Doubling the plane-wave cutoff, refining the k mesh and treating more molybdenum electrons explicitly makes PBE worse at the layer spacing of 2H molybdenum disulfide. The rough run puts the layers 6.631 Å apart and the careful one 7.166 Å, while diffraction gives about 6.15 Å. The layers are held so weakly that errors which hardly matter inside a layer can move them far.

The measured spacings come from "X-ray Characterizations of Exfoliated MoS2 Produced by Microwave-Assisted Liquid-Phase Exfoliation" (2024, doi:10.3390/ma17163887). The powder was mixed with silicon to calibrate the angles. The flakes, exfoliated in NMP or in acetonitrile and NMP, were dried on a silicon wafer that served the same purpose. The powder's peaks are somewhat broadened, and the flakes show only part of the 2H pattern.

```
quantity, as the paper describes it                measured  unit  conditions  method                                                              source
interlayer distance: d(002) spacing, equal to c/2  6.14348   Å     –           XRD, Cu K-alpha; commercial bulk powder mixed with Si reference     this paper
interlayer distance: d(002) spacing, equal to c/2  6.16374   Å     –           XRD, Cu K-alpha; flakes exfoliated in NMP, drop-cast on Si          this paper
interlayer distance: d(002) spacing, equal to c/2  6.15999   Å     –           XRD, Cu K-alpha; flakes exfoliated in ACN and NMP, drop-cast on Si  this paper
```

The target is a mean miss of 0.5 % or less. The calculations hold the nuclei still, which leaves out a zero-point and thermal lengthening of roughly 0.3 to 0.6 % across such layers. The paper tables its spacings without errors, saying only that the statistical error is larger for the flakes and leaving the fit parameters to an appendix, and it gives no temperature for the diffraction; the diffractometer's accuracy of 0.02° is worth about 0.009 Å at (002). Closer agreement would therefore mean little. Spin-orbit coupling is also left out, but should barely affect the spacing.

All runs used VASP 6.6.1 on a perfect bulk crystal. Each level yields one number, half the relaxed $c$ axis, which is set against all three samples, so the rows are not independent tests.

```
quantity                                                                                  level                                                                           computed  measured                   computed − measured
(002) spacing, bulk powder; (002) spacing, NMP flakes; (002) spacing, ACN-NMP flakes (Å)  PBE, coarse k mesh, 300 eV, fewer-electron or softer datasets where they exist  6.631     6.14348; 6.16374; 6.15999  +0.487 (+7.9 %); +0.467 (+7.6 %); +0.471 (+7.6 %)
                                                                                          LDA                                                                             6.036                                −0.107 (−1.7 %); −0.127 (−2.1 %); −0.124 (−2.0 %)
                                                                                          PBE                                                                             7.166                                +1.023 (+16.6 %); +1.002 (+16.3 %); +1.006 (+16.3 %)
                                                                                          PBEsol                                                                          6.274                                +0.131 (+2.1 %); +0.110 (+1.8 %); +0.114 (+1.9 %)
                                                                                          PBE+D3(BJ)                                                                      6.044                                −0.099 (−1.6 %); −0.119 (−1.9 %); −0.116 (−1.9 %)
                                                                                          optB86b-vdW                                                                     6.187                                +0.043 (+0.7 %); +0.023 (+0.4 %); +0.027 (+0.4 %)
                                                                                          rev-vdW-DF2                                                                     6.171                                +0.028 (+0.4 %); +0.007 (+0.1 %); +0.011 (+0.2 %)
```

The first rung, PBE at 300 eV with a $6\times6\times2$ mesh and a molybdenum dataset with fewer electrons, misses by 7.6 to 7.9 %. In theory, too small a basis adds a false inward stress when a cell relaxes, which could help explain why this run beats the finer PBE run. Cutoff, mesh and dataset all changed together, however, so their shares remain unknown. From here on the settings are 600 eV and $12\times12\times3$. LDA, which tends to overbind, should also draw the layers together.

The input:

```
=== INCAR ===
SYSTEM = MoS2
ALGO = Normal
EDIFF = 1E-7
EDIFFG = -0.005
ENCUT = 600
GGA = CA
IBRION = 2
ISIF = 3
ISMEAR = 0
KPAR = 2
LASPH = .True.
LCHARG = .False.
LREAL = .False.
LWAVE = .False.
NELM = 80
NSW = 90
PREC = Accurate
SIGMA = 0.03
=== KPOINTS ===
k-points
0
Gamma
  12 12 3
  0 0 0
=== POSCAR ===
MoS2
1.0
    3.1240066815     -0.0000000000     -0.0000000000
   -1.5620033407      2.7054691478     -0.0000000000
    0.0000000000      0.0000000000     12.0745485866
  Mo              S
     2     4
Direct
     0.3333333332999970    0.6666666667000030    0.2500000000000000
     0.6666666667000030    0.3333333332999970    0.7500000000000000
     0.3333333332999970    0.6666666667000030    0.6212407892581060
     0.6666666667000030    0.3333333332999970    0.1212407892581060
     0.3333333332999970    0.6666666667000030    0.8787592107418940
     0.6666666667000030    0.3333333332999970    0.3787592107418941
=== PAW datasets ===
Mo_sv S (LDA set)
```

Command:

```
mpirun -np 2 vasp_std > vasp.out
```

What it prints ([...] marks what is left out):

```
--- OSZICAR ---
   1 F= -.48959900E+02 E0= -.48959900E+02  d E =-.489599E+02
   2 F= -.48959846E+02 E0= -.48959846E+02  d E =0.542396E-04
   3 F= -.48959913E+02 E0= -.48959913E+02  d E =-.133229E-04
--- OUTCAR ---
The static configuration has the point symmetry D_3d.
 Subroutine INISYM returns: Found 24 space group operations
 Found     38 irreducible k-points:
[...]
  in kB       -0.0762154     -0.0762154      0.0026097     -0.0000000      0.0000000      0.0000000
  external PRESSURE =      -0.0499404 kB  Pullay stress =       0.0000000 kB
[...]
 VOLUME and BASIS-vectors are now :
  energy-cutoff  :      600.00
  volume of cell :      102.01
      direct lattice vectors                 reciprocal lattice vectors
     3.123605839 -0.000000000  0.000000000     0.320142826  0.184834547  0.000000000
    -1.561802919  2.705122008  0.000000000     0.000000000  0.369669093  0.000000000
     0.000000000  0.000000000 12.072693673    -0.000000000 -0.000000000  0.082831556
[...]
 POSITION                                       TOTAL-FORCE (eV/Angst)
     -0.00000      1.80341      3.01817         0.000000     -0.000000      0.000000
      1.56180      0.90171      9.05452        -0.000000      0.000000      0.000000
     -0.00000      1.80341      7.50017         0.000000      0.000000     -0.001385
      1.56180      0.90171      1.46383        -0.000000     -0.000000     -0.001385
     -0.00000      1.80341     10.60887        -0.000000      0.000000      0.001385
      1.56180      0.90171      4.57252         0.000000     -0.000000      0.001385
[...]
  FREE ENERGIE OF THE ION-ELECTRON SYSTEM (eV)
  free  energy   TOTEN  =       -48.9599131162 eV
  energy  without entropy=      -48.9599131162  energy(sigma->0) =      -48.95991312
[...]
 reached required accuracy - stopping structural energy minimisation
[...]
```

Time: 97 s of wall time (3.1 min of CPU time) on 2 MPI ranks of Intel Xeon 6975P-C (Granite Rapids), shared host; peak memory 0.28 GiB.

`ISIF = 3` lets cell and atoms relax together. The third lattice vector printed below the cell volume, 12.0727 Å, is halved to give 6.036 Å. That is 1.7 to 2.1 % too short and fails the target. The in-plane constant is short as well, 3.124 Å against 3.169 Å in the deposited start cell. LDA contains no true dispersion; its general overbinding stands in for it. PBE should cure the in-plane error.

It largely does, with 3.184 Å, but the spacing is now more than 16 % too long. The two sulfur planes of one layer are a normal 3.125 Å apart, while the gap between neighbouring layers has opened to 4.041 Å. The fault thus lies in the missing attraction between layers. With so flat an energy curve, the small pressure left in the cell also makes the last digits of 7.166 Å unsafe.

PBEsol, built for denser solids, should recover part of the binding. It gives 6.274 Å, 1.8 to 2.1 % too long. Its cell volume lies within 0.1 % of the start cell, but only because a short $a$ (3.141 Å) offsets a long $c$ (12.55 Å). Judged by volume alone, it would have passed.

PBE+D3(BJ) adds the missing dispersion as a sum over atom pairs. The spacing drops to 6.044 Å, now 1.6 to 1.9 % too short, so the correction overshoots. Thermal lengthening would remove part of this miss. The next step is to compute dispersion from the electron density itself.

optB86b-vdW does so and gives 6.187 Å. Its mean miss comes out just above 0.5 %, a failure by a hair. It is not a firm one: the relaxed cell still has a pressure of −0.027 GPa and so wants to shrink, which could by itself bring the miss under the limit. The last rung keeps the same idea with a different exchange part and nonlocal kernel.

The input, as changes against the previous one (- removed, + added):

```diff
+INCAR: AGGAC = 0.0
-INCAR: GGA = CA
+INCAR: GGA = MK
+INCAR: LUSE_VDW = T
+INCAR: PARAM1 = 0.1234
+INCAR: PARAM2 = 0.711357
+INCAR: ZAB_VDW = -1.8867
-POSCAR: 3.12401 -0.00000 -0.00000
-POSCAR: -1.56200 2.70547 -0.00000
-POSCAR: 0.00000 0.00000 12.07455
+POSCAR: 3.16753 -0.00000 -0.00000
+POSCAR: -1.58377 2.74316 0.00000
+POSCAR: -0.00000 0.00000 12.34219
-POSCAR: 0.33333 0.66667 0.62124
-POSCAR: 0.66667 0.33333 0.12124
-POSCAR: 0.33333 0.66667 0.87876
-POSCAR: 0.66667 0.33333 0.37876
-PAW: Mo_sv S (LDA set)
+POSCAR: 0.33333 0.66667 0.62290
+POSCAR: 0.66667 0.33333 0.12290
+POSCAR: 0.33333 0.66667 0.87710
+POSCAR: 0.66667 0.33333 0.37710
+PAW: Mo_sv S (PBE set)
```

Command:

```
mpirun -np 2 vasp_std > vasp.out
```

Printed output ([...] marks what is left out):

```
--- OSZICAR ---
N       E                     dE             d eps       ncg     rms          rms(c)
[...]
DAV:  16    -0.336014939961E+02    0.41800E-06   -0.16749E-06  2864   0.701E-03    0.802E-04
DAV:  17    -0.336014940248E+02   -0.28729E-07   -0.66024E-08  1906   0.149E-03
   1 F= -.33601494E+02 E0= -.33601494E+02  d E =-.336015E+02
--- OUTCAR ---
The static configuration has the point symmetry D_3d.
 Subroutine INISYM returns: Found 24 space group operations
 Found     38 irreducible k-points:
[...]
  in kB        0.2175401      0.2175401      0.0579188      0.0000000     -0.0000000      0.0000000
  external PRESSURE =       0.1643330 kB  Pullay stress =       0.0000000 kB
[...]
 VOLUME and BASIS-vectors are now :
  energy-cutoff  :      600.00
  volume of cell :      107.24
      direct lattice vectors                 reciprocal lattice vectors
     3.167533495  0.000000000  0.000000000     0.315703055  0.182271244  0.000000000
    -1.583766748  2.743164474  0.000000000     0.000000000  0.364542487  0.000000000
     0.000000000  0.000000000 12.342189115     0.000000000  0.000000000  0.081022904
[...]
 POSITION                                       TOTAL-FORCE (eV/Angst)
     -0.00000      1.82878      3.08555        -0.000000      0.000000      0.000000
      1.58377      0.91439      9.25664         0.000000     -0.000000      0.000000
     -0.00000      1.82878      7.68790        -0.000000     -0.000000      0.000583
      1.58377      0.91439      1.51680         0.000000      0.000000      0.000583
     -0.00000      1.82878     10.82538        -0.000000     -0.000000     -0.000583
      1.58377      0.91439      4.65429         0.000000      0.000000     -0.000583
[...]
  FREE ENERGIE OF THE ION-ELECTRON SYSTEM (eV)
  free  energy   TOTEN  =       -33.6014940248 eV
  energy  without entropy=      -33.6014940248  energy(sigma->0) =      -33.60149402
[...]
 reached required accuracy - stopping structural energy minimisation
[...]
```

The run used 2.8 min of wall time (5.4 min of CPU time) on 2 MPI ranks of Intel Xeon Platinum 8559C (Emerald Rapids), shared host; peak memory 0.71 GiB.

`LUSE_VDW` switches on the nonlocal correlation and `ZAB_VDW` selects its kernel, while `GGA = MK` and the two `PARAM` values set the exchange. The run starts from an already relaxed cell and stops after one ionic step. The stress left along $c$, 0.058 kbar, is too small to matter. Half of 12.3422 Å is 6.171 Å, and the mean miss of 0.25 % meets the target.

Part of this success is earned. The in-plane constant, 3.168 Å, agrees with the start cell too, so no error in one direction hides another. The same holds for optB86b-vdW, with 3.167 Å. Temperature, however, works against both: their static spacings are already too long, and lengthening would carry rev-vdW-DF2 to roughly 0.7 to 1.0 % above the powder value. Its mean miss would then no longer meet the target, so by this rough estimate the pass itself rests on leaving the shift out. PBE+D3(BJ) would lie roughly 1.0 to 1.3 % below the powder value. The climb ends here by the rule set at the start, not because the data single out one functional.

The whole ladder took about two and a half hours of CPU time, so for a cell of six atoms cost is no reason to stop lower.

One further level was completed, and it covers all three samples.

```
quantity                       unit  measured  r2SCAN: value, miss
(002) spacing, bulk powder     Å     6.14348   6.482, +0.339 (+5.5 %)
(002) spacing, NMP flakes      Å     6.16374   6.482, +0.318 (+5.2 %)
(002) spacing, ACN-NMP flakes  Å     6.15999   6.482, +0.322 (+5.2 %)
```

r2SCAN shortens the spacing of the finer PBE run considerably but remains 5.2 to 5.5 % too long. A run adding rVV10 dispersion to it timed out during its first relaxation, with the volume at 108.46 Å³ after starting from 107.18 Å³. No spacing can be taken from that unfinished cell.

The measurement can reject PBE and r2SCAN for this spacing, since their misses far exceed any difference between samples. It cannot separate optB86b-vdW from rev-vdW-DF2, which differ by 0.016 Å. Nor does it establish that exfoliation widened the layers. The paper concludes that its samples differ only by thousandths of an ångström, yet at (002) the flakes exceed the powder by 0.020 and 0.017 Å. At (008) the excess in $c/2$ falls to 0.003 and 0.004 Å. A uniform expansion would be the same in every order, so an angular offset or a distorted low-angle peak is more likely than solvent trapped between the layers, even though the paper finds extra carbon on the flakes and links it to the solvent. This is an inference, not a finding: the silicon peak near 69° showed a shift of only 0.007 to 0.008°, so the offset would have to be one that this single reference does not catch. With the (008) values, rev-vdW-DF2 misses all three samples by 0.3 to 0.4 %, and its near-perfect hits on the flakes disappear. optB86b-vdW misses the same values by about 0.6 %, so against them its failure is no longer by a hair.

The paper takes the survival of the $(00n)$ peaks alone as a sign of very few overlapping layers lying flat. Thick plates lying flat would lose the other peaks too. These peaks measure the distance from layer to layer; they do not count the layers, nor can they by themselves tell 2H stacking from the rhombohedral 3R form.
